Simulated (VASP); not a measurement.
# TiOs (Pm-3m) in VASP: a series of runs

One crystal, TiOs, is run at these levels: PBEsol; tasks: single point, relaxation of cell and atoms.

Program: VASP 6.6.1. These are calculated values, not measurements. Logs are shortened: lines on timing, memory, paths and dates and some standing lists are left out, and cuts for length are marked.

## 1. The structure

The structure is cubic, space group Pm-3m (No. 221). The conventional cell has a = 3.062 Å, b = 3.062 Å, c = 3.062 Å, α = 90.00°, β = 90.00°, γ = 90.00°. Around Ti (site symmetry m-3m) lie 8 Os at 2.65 Å. Os (site symmetry m-3m) has 8 Ti at 2.65 Å as nearest neighbours.

## 2. Single point, PBEsol (the relaxed cell repeated 2 times)

INCAR

```
SYSTEM = TiOs
ALGO = Fast ; EDIFF = 1E-6
ENCUT = 520 ; GGA = PS
ISIF = 2 ; ISMEAR = 0
LASPH = .True. ; LCHARG = .False.
LREAL = .False. ; LWAVE = .False.
NBANDS = 28 ; NELM = 100
PREC = Accurate ; SIGMA = 0.15
```

KPOINTS

```
k-points
0
Gamma
  12 12 6
  0 0 0
```

POSCAR

```
TiOs
1.0
    3.0620687101      0.0000000000      0.0000000000
    0.0000000000      3.0620687101      0.0000000000
    0.0000000000      0.0000000000      6.1241374203
Ti Os
2 2
Direct
    0.5000000000      0.5000000000      0.2500000000
    0.5000000000      0.5000000000      0.7500000000
    0.0000000000      0.0000000000      0.0000000000
    0.0000000000      0.0000000000      0.5000000000
```

Potentials or basis: VASP PAW PBE potentials, release 64 (Ti_sv, Os).

On the command line:

```bash
$ cat potpaw_PBE.64/Ti_sv/POTCAR potpaw_PBE.64/Os/POTCAR > POTCAR
$ mpirun -np 1 vasp_std > vasp.out
```

OUTCAR:

```text
SYSTEM = TiOs
   EDIFF = 1E-6
   ENCUT = 520
   GGA = PS
   ISIF = 2
   ISMEAR = 0
   LASPH = .True.
   LREAL = .False.
   NELM = 100
   PREC = Accurate

 ion  position               nearest neighbor table
   1  0.500  0.500  0.250-   3 2.65   4 2.65   3 2.65   4 2.65   3 2.65   4 2.65   3 2.65   4 2.65

   2  0.500  0.500  0.750-   3 2.65   4 2.65   3 2.65   4 2.65   3 2.65   4 2.65   3 2.65   4 2.65

   3  0.000  0.000  0.000-   1 2.65   2 2.65   1 2.65   2 2.65   1 2.65   2 2.65   1 2.65   2 2.65
                             4 3.06   4 3.06
   4  0.000  0.000  0.500-   1 2.65   2 2.65   1 2.65   2 2.65   1 2.65   2 2.65   1 2.65   2 2.65
                             3 3.06   3 3.06

  LATTYP: Found a simple tetragonal cell.
 ALAT       =     3.0620687101
 C/A-ratio  =     2.0000000000

  Lattice vectors:

 A1 = (   3.0620687101,   0.0000000000,   0.0000000000)
 A2 = (   0.0000000000,   3.0620687101,   0.0000000000)
 A3 = (   0.0000000000,   0.0000000000,   6.1241374203)

Analysis of symmetry for initial positions (statically):
=====================================================================
 Subroutine PRICEL returns following result:

  LATTYP: Found a simple cubic cell.
 ALAT       =     3.0620687101

  Lattice vectors:

 A1 = (   3.0620687101,   0.0000000000,   0.0000000000)
 A2 = (   0.0000000000,   3.0620687101,   0.0000000000)
 A3 = (   0.0000000000,   0.0000000000,   3.0620687102)

   2 primitive cells build up your supercell.

 Routine SETGRP: Setting up the symmetry group for a
 simple tetragonal supercell.

 Subroutine GETGRP returns: Found 16 space group operations
 (whereof 16 operations were pure point group operations)
 out of a pool of 16 trial point group operations.

The static configuration has the point symmetry D_4h.

Analysis of symmetry for dynamics (positions and initial velocities):
=====================================================================
 Subroutine PRICEL returns following result:

  LATTYP: Found a simple cubic cell.
 ALAT       =     3.0620687101

  Lattice vectors:

 A1 = (   3.0620687101,   0.0000000000,   0.0000000000)
 A2 = (   0.0000000000,   3.0620687101,   0.0000000000)
 A3 = (   0.0000000000,   0.0000000000,   3.0620687102)

   2 primitive cells build up your supercell.
[... 98 lines left out ...]
 SYSTEM =  TiOs
   PREC   = accura    normal or accurate (medium, high low for compatibility)
   ISTART =      0    job   : 0-new  1-cont  2-samecut
   ICHARG =      2    charge: 1-file 2-atom 10-const
   ISPIN  =      1    spin polarized calculation?
   LNONCOLLINEAR =      F non collinear calculations
   LSORBIT =      F    spin-orbit coupling
   LASPH  =      T    aspherical Exc in radial PAW
   ENCUT  =  520.0 eV  38.22 Ry    6.18 a.u.   5.69  5.69 11.39*2*pi/ulx,y,z
   NELM   =    100;   NELMIN=  2; NELMDL= -5     # of ELM steps
   EDIFF  = 0.1E-05   stopping-criterion for ELM
   LREAL  =      F    real-space projection
   EDIFFG = 0.1E-04   stopping-criterion for IOM
   NSW    =      0    number of steps for IOM
   IBRION =     -1    ionic relax: 0-MD 1-quasi-New 2-CG
   NFREE  =      0    steps in history (QN), initial steepest desc. (CG)
   ISIF   =      2    stress and relaxation
   ISYM   =      2    0-nonsym 1-usesym 2-fastsym
   POTIM  = 0.5000    time-step for ionic-motion
   TEBEG  =    0.0;   TEEND  =   0.0 temperature during run
   PSTRESS=    0.0 pullay stress
   NELECT =      40.0000    total number of electrons
   NUPDOWN=      -1.0000    fix difference up-down
   EMIN   =  10.00;   EMAX   =-10.00  energy-range for DOS
   EFERMI =   0.00;   METHOD = LEGACY
   ISMEAR =     0;   SIGMA  =   0.15  broadening in eV -4-tet -1-fermi 0-gaus
   EFERMI_NEDOS =   21; number of points for ismear=-14 and -15
   IALGO  =     68    algorithm
   IMIX   =      4    mixing-type and parameters
     AMIX     =   0.40;   BMIX     =  1.00
     AMIX_MAG =   1.60;   BMIX_MAG =  1.00
  volume/ion in A,a.u.               =      14.36        96.87
  Fermi-wavevector in a.u.,A,eV,Ry     =   1.451231  2.742429 28.654844  2.106072
  Thomas-Fermi vector in A             =   2.568752
   LORBIT       =      0    0 simple, 1 ext, 2 COOP (PROOUT), +10 PAW based schemes
   GGA     = PS    functional components
   LHFCALC =     F    Hartree Fock is set to
   AEXX    =    0.0000 exact exchange contribution
   IVDW    =     0    specifies the selected vdW correction
   LEPSILON=     F    determine dielectric tensor
   LRPA    =     F    only Hartree local field effects (RPA)
 non-spin polarized calculation
 RMM-DIIS sequential band-by-band and
 Gauss-broadening in eV      SIGMA  =   0.15
  energy-cutoff  :      520.00
  volume of cell :       57.42
 maximum number of plane-waves:      1572
 NGX is ok and might be reduce to    24
   NGX = 11   NGY = 11   NGZ = 23

 number of electron      40.0000014 magnetization

 Free energy of the ion-electron system (eV)
  ---------------------------------------------------
  ext. energy  EPLUGINS =         0.00000000
  ---------------------------------------------------
  free energy    TOTEN  =       -44.06002639 eV

  energy without entropy =      -44.05301759  energy(sigma->0) =      -44.05652199

 E-fermi :   9.4395     XC(G=0): -13.3216

 val. band max:        9.4321398812   @ k =   0.0000   0.0000   0.3333
 cond. band min:       9.4701390777   @ k =   0.4167   0.0833   0.1667
 fundamental gap:      0.0379991965
 Fermi energy:         9.4394915116

 k-point     1 :       0.0000    0.0000    0.0000
  band No.  band energies     occupation
      1     -47.2494      2.00000
      2     -47.2203      2.00000
      3     -23.7549      2.00000
      4     -23.4888      2.00000
      5     -23.4888      2.00000
      6     -23.4888      2.00000
[... 733 lines left out ...]
     27      12.5049      0.00000
     28      12.8106      0.00000

 [... further k-points ...]
[... 5 lines left out ...]
  --------------------------------------------------------------------------------------
  -------------------------------------------------------------------------------------
  Total       -0.0362936     -0.0362936     -0.0362669      0.0000000      0.0000000      0.0000000
  in kB       -1.0126663     -1.0126663     -1.0119213      0.0000000      0.0000000      0.0000000
  external PRESSURE =      -1.0124180 kB  Pullay stress =       0.0000000 kB

 VOLUME and BASIS-vectors are now :
 -----------------------------------------------------------------------------
  energy-cutoff  :      520.00
  volume of cell :       57.42
      direct lattice vectors                 reciprocal lattice vectors
     3.062068710  0.000000000  0.000000000     0.326576604  0.000000000  0.000000000
     0.000000000  3.062068710  0.000000000     0.000000000  0.326576604  0.000000000
     0.000000000  0.000000000  6.124137420     0.000000000  0.000000000  0.163288302

 POSITION                                       TOTAL-FORCE (eV/Angst)
 -----------------------------------------------------------------------------------
      1.53103      1.53103      1.53103        -0.000000     -0.000000      0.000000
      1.53103      1.53103      4.59310         0.000000      0.000000      0.000000
      0.00000      0.00000      0.00000        -0.000000     -0.000000      0.000000
      0.00000      0.00000      3.06207        -0.000000     -0.000000      0.000000
 -----------------------------------------------------------------------------------
    total drift:                                0.000000     -0.000000     -0.000000

  FREE ENERGIE OF THE ION-ELECTRON SYSTEM (eV)
  ---------------------------------------------------
  free  energy   TOTEN  =       -44.0600263942 eV

  energy  without entropy=      -44.0530175949  energy(sigma->0) =      -44.05652199
```

Run time: 1.7 min. Hardware: 1 thread of Intel Xeon 6975P-C (Granite Rapids), shared host; peak memory 0.28 GiB.

Results:

```
Free energy            : -44.0600 eV
Pressure               : -0.1 GPa
Band gap on the k mesh : none (metal or under the smearing width)
```

Levels at points of the mesh, in eV from the Fermi level:
| k point | band 17 | band 18 | band 19 | band 20 | band 21 | band 22 | band 23 | band 24 |
| --- | --- | --- | --- | --- | --- | --- | --- | --- |
| (0.00, 0.00, 0.00) | -1.31 | -1.31 | -1.31 | -0.88 | -0.05 | 0.71 | 0.71 | 1.93 |
| (0.50, 0.00, 0.00) | -1.61 | -0.88 | -0.05 | 0.71 | 0.71 | 1.00 | 1.00 | 1.20 |
| (0.50, 0.50, 0.00) | -1.54 | -1.54 | 1.00 | 1.00 | 1.20 | 1.30 | 1.42 | 1.42 |
| (0.00, 0.00, 0.50) | -1.50 | -1.50 | -0.82 | -0.82 | 0.70 | 0.70 | 1.95 | 1.95 |
| (0.50, 0.00, 0.50) | -2.23 | -2.23 | -0.98 | -0.98 | 0.96 | 0.96 | 1.13 | 1.13 |
| (0.50, 0.50, 0.50) | -0.57 | -0.57 | -0.57 | -0.57 | 1.36 | 1.36 | 1.44 | 1.44 |

Caveat: the PAW data sets were made with another functional, which shifts forces and pressure a little.

[end of part 1 of 3]
